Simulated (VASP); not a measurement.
## Which magnetic order does MnAs take?

Is MnAs a ferromagnet or an antiferromagnet at this level? The start is a cell from a database of measured crystal structures.

Main program and level: VASP 6.6.1; LDA, DFT+U (Mn d 3 eV), spin-polarised, from parallel moments; plane waves and PAW (As, Mn), in the first sound run; inputs show where later runs differ.

The database entry behind the starting cell differs from later determinations by our own check (0.1 to 0.3 % short, probably kX units), so it need not match the best structure at ambient conditions.

### 1. Set-up

It takes space group P6_3/mmc (No. 194, hexagonal). The conventional cell has a = 3.710 Å, b = 3.710 Å, c = 5.691 Å, α = 90.00°, β = 90.00°, γ = 120.00°. Nearest to As lie 6 Mn at 2.57 Å. Nearest to Mn lie 6 As at 2.57 Å and 2 Mn at 2.85 Å. Farther neighbours are not listed.

### 2. Magnetic order, start order fm, signs ++++

Each run starts from other signs of the moments at the same geometry and cutoff; gentle mixing helps it keep them. Any wave vector in a name is a fraction of the reciprocal vectors of the first cell as typed.

INCAR

```
SYSTEM = MnAs
PREC = Accurate
ENCUT = 350
EDIFF = 1E-06
NELM = 150
ISMEAR = 0
SIGMA = 0.05
LREAL = .FALSE.
ALGO = Normal
GGA = CA
NBANDS = 38
ISPIN = 2
MAGMOM = 0 0 0 0 4 4 4 4
LDAU = .TRUE.
LDAUTYPE = 2
LDAUL = -1 2
LDAUU = 0 3
LDAUJ = 0 0
LDAUPRINT = 1
LASPH = .TRUE.
LMAXMIX = 4
LORBIT = 11
LWAVE = .FALSE.
LCHARG = .TRUE.
AMIX = 0.2
BMIX = 1E-04
AMIX_MAG = 0.8
BMIX_MAG = 1E-04
```

POSCAR

```
MnAs
1.0
    7.4200000000      0.0000000000      0.0000000000
   -1.8550000000      3.2129542480      0.0000000000
    0.0000000000      0.0000000000      5.6910000000
As Mn
4 4
Direct
    0.3333333334      0.3333333333      0.7500000000
    0.8333333333      0.3333333333      0.7500000000
    0.1666666666      0.6666666667      0.2500000000
    0.6666666666      0.6666666667      0.2500000000
    0.0000000000      0.0000000000      0.5000000000
    0.5000000000      0.0000000000      0.5000000000
    0.0000000000      0.0000000000      0.0000000000
    0.5000000000      0.0000000000      0.0000000000
```

KPOINTS

```
Automatic mesh
0
Gamma
5 5 3
0 0 0
```

The projector-augmented-wave data sets are As and Mn (LDA family, release 64).

Started as:

```
$ mpirun -np 1 vasp_std
```

What it wrote:

```text
[banner, memory and clock lines left out]
running    1 mpi-ranks, on    1 nodes
 distrk:  each k-point on    1 cores,    1 groups
 distr:  one band on    1 cores,    1 groups

 POSCAR found type information on POSCAR AsMn
 POSCAR found :  2 types and       8 ions
 LDA part: xc-table for (Slater(with rela. corr.)+CA(PZ))
 , standard interpolation
 POSCAR, INCAR and KPOINTS ok, starting setup
 FFT: planning ... GRIDC
 FFT: planning ... GRID_SOFT
 FFT: planning ... GRID
 WAVECAR not read
 entering main loop
       N       E                     dE             d eps       ncg     rms          rms(c)
DAV:   1     0.352636286463E+03    0.35264E+03   -0.14193E+04  2736   0.976E+02
DAV:   2    -0.181534085234E+02   -0.37079E+03   -0.35338E+03  2736   0.308E+02
DAV:   3    -0.567079839296E+02   -0.38555E+02   -0.35473E+02  4196   0.113E+02
DAV:   4    -0.584804147641E+02   -0.17724E+01   -0.17504E+01  4376   0.307E+01
DAV:   5    -0.585016319186E+02   -0.21217E-01   -0.21186E-01  4302   0.389E+00    0.220E+01
DAV:   6    -0.537771385048E+02    0.47245E+01   -0.20579E+01  4240   0.608E+01    0.162E+01
DAV:   7    -0.541431935289E+02   -0.36606E+00   -0.13114E+00  3850   0.790E+00    0.116E+01
DAV:   8    -0.541438089596E+02   -0.61543E-03   -0.11867E-01  4318   0.337E+00    0.771E+00
DAV:   9    -0.540833426418E+02    0.60466E-01   -0.60384E-02  4286   0.242E+00    0.218E+00
DAV:  10    -0.540890969288E+02   -0.57543E-02   -0.27236E-02  3890   0.209E+00    0.346E-01
DAV:  11    -0.540896599175E+02   -0.56299E-03   -0.26488E-03  4128   0.496E-01    0.176E-01
DAV:  12    -0.540896569480E+02    0.29695E-05   -0.62362E-04  4174   0.165E-01    0.913E-02
DAV:  13    -0.540896704375E+02   -0.13489E-04   -0.81433E-05  4086   0.103E-01    0.491E-02
DAV:  14    -0.540896838480E+02   -0.13411E-04   -0.17423E-05  4212   0.577E-02    0.193E-02
DAV:  15    -0.540896821425E+02    0.17055E-05   -0.87519E-06  3222   0.174E-02    0.876E-03
DAV:  16    -0.540896821173E+02    0.25208E-07   -0.16424E-06  2246   0.179E-02
   1 F= -.54089682E+02 E0= -.54088618E+02  d E =-.212839E-02  mag=    14.8815
```

Run time: 71 s. Hardware: 1 MPI rank of AMD EPYC 9R45, shared host; peak memory 0.19 GiB.

Lines that name or quote the potential files are left out of all logs, and their timing lines are given in words.

Parts of OUTCAR (step 2):

```text
ion  position               nearest neighbor table
   1  0.333  0.333  0.750-   6 2.57   8 2.57   6 2.57   8 2.57   7 2.57   5 2.57
   2  0.833  0.333  0.750-   6 2.57   8 2.57   5 2.57   7 2.57   7 2.57   5 2.57
   3  0.167  0.667  0.250-   5 2.57   7 2.57   5 2.57   7 2.57   6 2.57   8 2.57
   4  0.667  0.667  0.250-   6 2.57   8 2.57   6 2.57   8 2.57   7 2.57   5 2.57
   5  0.000  0.000  0.500-   3 2.57   3 2.57   2 2.57   2 2.57   4 2.57   1 2.57   7 2.85   7 2.85

  LATTYP: Found a simple orthorhombic cell.
 ALAT       =     3.7100000000
 B/A-ratio  =     1.5339622642
 C/A-ratio  =     1.7320508076

 Subroutine GETGRP returns: Found  8 space group operations
 (whereof  4 operations were pure point group operations)

The static configuration has the point symmetry C_2h.
 The point group associated with its full space group is D_2h.

 Found     18 irreducible k-points:

   k-points           NKPTS =     18   k-points in BZ     NKDIM =     18   number of bands    NBANDS=     38

   dimension x,y,z NGX =    48 NGY =   24 NGZ =   36
   dimension x,y,z NGXF=    96 NGYF=   48 NGZF=   72

   ENCUT  =  350.0 eV  25.72 Ry    5.07 a.u.  11.32  5.66  8.68*2*pi/ulx,y,z

   NELECT =      48.0000    total number of electrons

 k-points in reciprocal lattice and weights: Automatic mesh
   0.00000000  0.00000000  0.00000000       0.013
   0.20000000  0.00000000  0.00000000       0.027
   0.40000000  0.00000000  0.00000000       0.027
   0.00000000  0.20000000  0.00000000       0.053
   0.20000000  0.20000000  0.00000000       0.053
  -0.20000000  0.20000000  0.00000000       0.027
   0.00000000  0.40000000  0.00000000       0.053
   0.40000000  0.40000000  0.00000000       0.053
  -0.40000000  0.40000000  0.00000000       0.027
[...]
0.40000000  0.40000000  0.33333333       0.107
  -0.40000000  0.40000000  0.33333333       0.053

atom =   5  type =  2  l = 2

 onsite density matrix

spin component  1

  0.8887 -0.0002 -0.0006 -0.0310 -0.0006
 -0.0002  0.8585  0.0000  0.0001 -0.0309
 -0.0006  0.0000  0.9066  0.0001 -0.0003
 -0.0310  0.0001  0.0001  0.8587 -0.0002
 -0.0006 -0.0309 -0.0003 -0.0002  0.8894

spin component  2

  0.1012 -0.0007 -0.0001  0.0642 -0.0004
 -0.0007  0.1434 -0.0007 -0.0002  0.0650
 -0.0001 -0.0007  0.1359 -0.0012 -0.0000
  0.0642 -0.0002 -0.0012  0.1431 -0.0007
 -0.0004  0.0650 -0.0000 -0.0007  0.1016

 occupancies and eigenvectors

  o =  0.0540  v =  0.0000  0.0000  0.0000  0.0000  0.0000 -0.4037 -0.5109  0.0000  0.2950  0.6993      0.0000  0.0000  0.0000  0.0000  0.0000  0.0000  0.0000  0.0000  0.0000  0.0000
  o =  0.0548  v =  0.0000  0.0000  0.0000  0.0000  0.0000  0.7016 -0.2931 -0.0088 -0.5076  0.4051      0.0000  0.0000  0.0000  0.0000  0.0000  0.0000  0.0000  0.0000  0.0000  0.0000
  o =  0.1358  v =  0.0000  0.0000  0.0000  0.0000  0.0000 -0.0171 -0.0062 -0.9997 -0.0107 -0.0099      0.0000  0.0000  0.0000  0.0000  0.0000  0.0000  0.0000  0.0000  0.0000  0.0000
  o =  0.1892  v =  0.0000  0.0000  0.0000  0.0000  0.0000 -0.5074 -0.4050  0.0215 -0.7016 -0.2930      0.0000  0.0000  0.0000  0.0000  0.0000  0.0000  0.0000  0.0000  0.0000  0.0000
  o =  0.1913  v =  0.0000  0.0000  0.0000  0.0000  0.0000 -0.2950  0.6993 -0.0000 -0.4037  0.5109      0.0000  0.0000  0.0000  0.0000  0.0000  0.0000  0.0000  0.0000  0.0000  0.0000
  o =  0.8391  v =  0.4625  0.4227  0.0043  0.7321  0.2670  0.0000  0.0000  0.0000  0.0000  0.0000      0.0000  0.0000  0.0000  0.0000  0.0000  0.0000  0.0000  0.0000  0.0000  0.0000
  o =  0.8396  v = -0.2613  0.7383  0.0000 -0.4263  0.4526  0.0000  0.0000  0.0000  0.0000  0.0000      0.0000  0.0000  0.0000  0.0000  0.0000  0.0000  0.0000  0.0000  0.0000  0.0000
  o =  0.9064  v =  0.2559 -0.0958  0.9359 -0.1659  0.1478  0.0000  0.0000  0.0000  0.0000  0.0000      0.0000  0.0000  0.0000  0.0000  0.0000  0.0000  0.0000  0.0000  0.0000  0.0000
  o =  0.9082  v =  0.6860 -0.2493 -0.3521 -0.4318  0.3960  0.0000  0.0000  0.0000  0.0000  0.0000      0.0000  0.0000  0.0000  0.0000  0.0000  0.0000  0.0000  0.0000  0.0000  0.0000
  o =  0.9086  v =  0.4263  0.4526  0.0000 -0.2613 -0.7383  0.0000  0.0000  0.0000  0.0000  0.0000      0.0000  0.0000  0.0000  0.0000  0.0000  0.0000  0.0000  0.0000  0.0000  0.0000

atom =   6  type =  2  l = 2

 onsite density matrix

spin component  1

spin component  2

 occupancies and eigenvectors

atom =   7  type =  2  l = 2

 onsite density matrix

spin component  1

  0.8887  0.0002 -0.0006  0.0310 -0.0006
  0.0002  0.8585 -0.0000  0.0001  0.0309
 -0.0006 -0.0000  0.9066 -0.0001 -0.0003
  0.0310  0.0001 -0.0001  0.8587  0.0002
 -0.0006  0.0309 -0.0003  0.0002  0.8894

spin component  2

  0.1012  0.0007 -0.0001 -0.0642 -0.0004
  0.0007  0.1434  0.0007 -0.0002 -0.0650
 -0.0001  0.0007  0.1359  0.0012 -0.0000
 -0.0642 -0.0002  0.0012  0.1431  0.0007
 -0.0004 -0.0650 -0.0000  0.0007  0.1016

 occupancies and eigenvectors

  o =  0.0540  v =  0.0000  0.0000  0.0000  0.0000  0.0000 -0.4037  0.5109  0.0000 -0.2950  0.6993      0.0000  0.0000  0.0000  0.0000  0.0000  0.0000  0.0000  0.0000  0.0000  0.0000
  o =  0.0548  v =  0.0000  0.0000  0.0000  0.0000  0.0000  0.7016  0.2931 -0.0088  0.5076  0.4051      0.0000  0.0000  0.0000  0.0000  0.0000  0.0000  0.0000  0.0000  0.0000  0.0000
  o =  0.1358  v =  0.0000  0.0000  0.0000  0.0000  0.0000 -0.0171  0.0062 -0.9997  0.0107 -0.0099      0.0000  0.0000  0.0000  0.0000  0.0000  0.0000  0.0000  0.0000  0.0000  0.0000
  o =  0.1892  v =  0.0000  0.0000  0.0000  0.0000  0.0000 -0.5074  0.4050  0.0215  0.7016 -0.2930      0.0000  0.0000  0.0000  0.0000  0.0000  0.0000  0.0000  0.0000  0.0000  0.0000
  o =  0.1913  v =  0.0000  0.0000  0.0000  0.0000  0.0000 -0.2950 -0.6993 -0.0000  0.4037  0.5109      0.0000  0.0000  0.0000  0.0000  0.0000  0.0000  0.0000  0.0000  0.0000  0.0000
  o =  0.8391  v =  0.4625 -0.4227  0.0043 -0.7321  0.2670  0.0000  0.0000  0.0000  0.0000  0.0000      0.0000  0.0000  0.0000  0.0000  0.0000  0.0000  0.0000  0.0000  0.0000  0.0000
  o =  0.8396  v = -0.2613 -0.7383  0.0000  0.4263  0.4526  0.0000  0.0000  0.0000  0.0000  0.0000      0.0000  0.0000  0.0000  0.0000  0.0000  0.0000  0.0000  0.0000  0.0000  0.0000
  o =  0.9064  v =  0.2559  0.0958  0.9359  0.1659  0.1478  0.0000  0.0000  0.0000  0.0000  0.0000      0.0000  0.0000  0.0000  0.0000  0.0000  0.0000  0.0000  0.0000  0.0000  0.0000
  o =  0.9082  v =  0.6860  0.2493 -0.3521  0.4318  0.3960  0.0000  0.0000  0.0000  0.0000  0.0000      0.0000  0.0000  0.0000  0.0000  0.0000  0.0000  0.0000  0.0000  0.0000  0.0000
  o =  0.9086  v =  0.4263 -0.4526  0.0000  0.2613 -0.7383  0.0000  0.0000  0.0000  0.0000  0.0000      0.0000  0.0000  0.0000  0.0000  0.0000  0.0000  0.0000  0.0000  0.0000  0.0000

atom =   8  type =  2  l = 2

 onsite density matrix

spin component  1

spin component  2

 occupancies and eigenvectors

 average (electrostatic) potential at core
       1 -52.1170       2 -52.1170       3 -52.1170       4 -52.1170       5 -44.8228
       6 -44.8228       7 -44.8228       8 -44.8228

 E-fermi :   5.8324

 spin component 1
 k-point     1 :       0.0000    0.0000    0.0000
  band No.  band energies     occupation
    ...
     25       2.4992      1.00000
     26       2.6505      1.00000
     27       3.6361      1.00000
     28       3.8218      1.00000
     29       4.0710      1.00000
     30       6.0957      0.00000
     31       6.2908      0.00000
     32       6.2912      0.00000
     33       7.2477      0.00000
     34       8.0907      0.00000
    ...

 k-point     2 :       0.2000    0.0000    0.0000
  band No.  band energies     occupation
    ...
     26       3.2164      1.00000
     27       3.8026      1.00000
     28       3.9196      1.00000
     29       4.3463      1.00000
     30       5.4196      1.00000
     31       5.9961      0.00000
     32       6.4312      0.00000
     33       7.2799      0.00000
     34       7.3468      0.00000
     35       8.1337      0.00000
    ...

 k-point     3 :       0.4000    0.0000    0.0000
  band No.  band energies     occupation
    ...
     27       3.7364      1.00000
     28       4.0237      1.00000
     29       4.5604      1.00000
     30       5.1063      1.00000
     31       5.3192      1.00000
     32       6.1517      0.00000
     33       7.1223      0.00000
     34       7.4531      0.00000
     35       8.2273      0.00000
     36       8.3236      0.00000
    ...

 k-point     4 :       0.0000    0.2000    0.0000
  band No.  band energies     occupation
    ...
     27       3.5766      1.00000
     28       3.7364      1.00000
     29       4.0232      1.00000
     30       5.3095      1.00000
     31       5.3194      1.00000
     32       6.1288      0.00000
     33       6.1528      0.00000
     34       6.2486      0.00000
     35       7.4531      0.00000
     36       8.2265      0.00000
    ...

 k-point     5 :       0.2000    0.2000    0.0000
  band No.  band energies     occupation
    ...
     26       3.3517      1.00000
     27       3.4783      1.00000
     28       3.6036      1.00000
     29       3.6728      1.00000
     30       4.3303      1.00000
     31       6.2135      0.00000
     32       6.2147      0.00000
     33       6.3728      0.00000
     34       6.8994      0.00000
     35       7.3418      0.00000
    ...

 k-point     6 :      -0.2000    0.2000    0.0000
  band No.  band energies     occupation
    ...
     28       3.7628      1.00000
     29       4.4507      1.00000
     30       4.9060      1.00000
     31       5.1877      1.00000
     32       5.6670      1.00000
     33       6.2114      0.00000
     34       7.1394      0.00000
     35       7.4531      0.00000
     36       7.5663      0.00000
     37       8.8966      0.00000
    ...

  Total       -1.2208208     -1.2338186     -1.5003025      0.0112564      0.0000000      0.0000000
  in kB      -14.4166869    -14.5701783    -17.7170895      0.1329275      0.0000000      0.0000000
  external PRESSURE =     -15.5679849 kB  Pullay stress =       0.0000000 kB

  energy-cutoff  :      350.00
  volume of cell :      135.67
      direct lattice vectors                 reciprocal lattice vectors
     7.420000000  0.000000000  0.000000000     0.134770889  0.077810009  0.000000000
    -1.855000000  3.212954248  0.000000000     0.000000000  0.311240037  0.000000000
     0.000000000  0.000000000  5.691000000     0.000000000  0.000000000  0.175716043

 POSITION                                       TOTAL-FORCE (eV/Angst)
 -----------------------------------------------------------------------------------
      1.85500      1.07098      4.26825        -0.038408     -0.022175     -0.000000
      5.56500      1.07098      4.26825        -0.038408     -0.022175     -0.000000
     -0.00000      2.14197      1.42275         0.038408      0.022175      0.000000
      3.71000      2.14197      1.42275         0.038408      0.022175      0.000000
      0.00000      0.00000      2.84550         0.000000      0.000000     -0.000000
      3.71000      0.00000      2.84550         0.000000      0.000000      0.000000
      0.00000      0.00000      0.00000         0.000000      0.000000     -0.000000
      3.71000      0.00000      0.00000         0.000000      0.000000      0.000000
 -----------------------------------------------------------------------------------
    total drift:                                0.000000     -0.000000     -0.000000

  FREE ENERGIE OF THE ION-ELECTRON SYSTEM (eV)
  ---------------------------------------------------
  free  energy   TOTEN  =       -54.0896821173 eV

  energy  without entropy=      -54.0875537314  energy(sigma->0) =      -54.08861792

 total charge
# of ion       s       p       d       tot
------------------------------------------
    1        1.245   1.547   0.042   2.834
    2        1.245   1.547   0.042   2.834
    3        1.245   1.547   0.042   2.834
    4        1.245   1.547   0.042   2.834
    5        0.298   0.318   5.004   5.620
    6        0.298   0.318   5.004   5.620
    7        0.298   0.318   5.004   5.620
    8        0.298   0.318   5.004   5.620
--------------------------------------------------
tot          6.172   7.459  20.186  33.817

 magnetization (x)
# of ion       s       p       d       tot
------------------------------------------
    1        0.018  -0.183   0.009  -0.157
    2        0.018  -0.183   0.009  -0.157
    3        0.018  -0.183   0.009  -0.157
    4        0.018  -0.183   0.009  -0.157
    5        0.033   0.024   3.769   3.826
    6        0.033   0.024   3.769   3.826
    7        0.033   0.024   3.769   3.826
    8        0.033   0.024   3.769   3.826
--------------------------------------------------
tot          0.203  -0.638  15.110  14.674

[... 6 further parts left out ...]
```

The magnetic state follows from one typed start and may not be the lowest. The k-mesh is coarse for a metal. A U on the itinerant d states of such a compound is hard to justify; it moves the bands at the Fermi level and favours large moments. The data set Mn keeps the semicore shell frozen, which is cheaper and a little less accurate.

This step gave:

```
electronic cycles                                 : 16
electrons                                         : 48
free energy (TOTEN)                               : -54.0897 eV
energy at zero smearing                           : -54.0886 eV
Fermi energy                                      : 5.832 eV
moment of the cell, from the last line of the log : 14.88 μB
labelled metallic, from the levels on this mesh   : yes
```

Spin moment in the PAW sphere by atom:

```
atom  spin moment in the PAW sphere (μB)
 As1                               -0.16
 As2                               -0.16
 As3                               -0.16
 As4                               -0.16
 Mn5                                3.83
 Mn6                                3.83
 Mn7                                3.83
 Mn8                                3.83
```

Spin density in the ac plane at fractional y = 0.000, with atoms of Mn within 0.2 Å of it.

Ten even steps from '_' (0.0 e/Å³) to '@' (4.6 e/Å³), each cell a mean:
```
##--______________--##**::____________..++
::..______________..::..________________..
__________________________________________
__________________________________________
__________________________________________
..__________________..____________________
++::______________::++==..____________..==
@@++..__________..==@@##::____________::##
##==______________--##**::____________..++
::..______________..::::________________..
__________________________________________
__________________________________________
__________________________________________
..__________________..____________________
++::______________::++==..____________..--
@@++..__________..==@@##::____________::##
```
Columns run along a (7.4 Å), rows up along c (5.7 Å). Atoms in or near the plane, at fractional coordinates: Mn at (0.00, 0.50), Mn at (0.50, 0.50), Mn at (0.00, 0.00), Mn at (0.50, 0.00).

Valence density in the ac plane at fractional y = 0.000, with atoms of Mn within 0.2 Å of it. It is the smooth field of the valence electrons, not physical close to the nuclei.

Ten even steps from '_' (0.1 e/Å³) to '@' (5.7 e/Å³), each cell a mean:
```
##--______________--##**::____________..++
::..______________..::..________________..
__________________________________________
__________________________________________
__________________________________________
..__________________..____________________
++::______________::++==..____________..==
@@++..____________==@@##::____________::##
##--______________--##**::____________..++
::..______________..::..________________..
__________________________________________
__________________________________________
__________________________________________
..__________________..____________________
++::______________::++==..____________..--
@@++..____________==@@##::____________::##
```
Columns run along a (7.4 Å), rows up along c (5.7 Å). Atoms in or near the plane, at fractional coordinates: Mn at (0.00, 0.50), Mn at (0.50, 0.50), Mn at (0.00, 0.00), Mn at (0.50, 0.00).

The largest moment at the end is 3.83 μB, and the moments of the cell sum to 14.88 μB.

(Continued in part 2 of 4.)

[Lines on the potential files, build, host, timing and source positions are cut from VASP's logs without a mark.]

[Logs are printed without paths, hosts, clocks, repeated set-up lines and the standing remarks that a program may print on its own settings, such as how far it seeks lower states.]

[Hosts, paths, dates, database ids (printed as entryN), source tags and the programs' standing remarks are cut or masked in the printed files.]

[In band tables of VASP the shares of atoms and orbitals are scaled to a sum of 1 inside the atoms' spheres.]

[Runs that stopped without an error message from VASP are left out.]
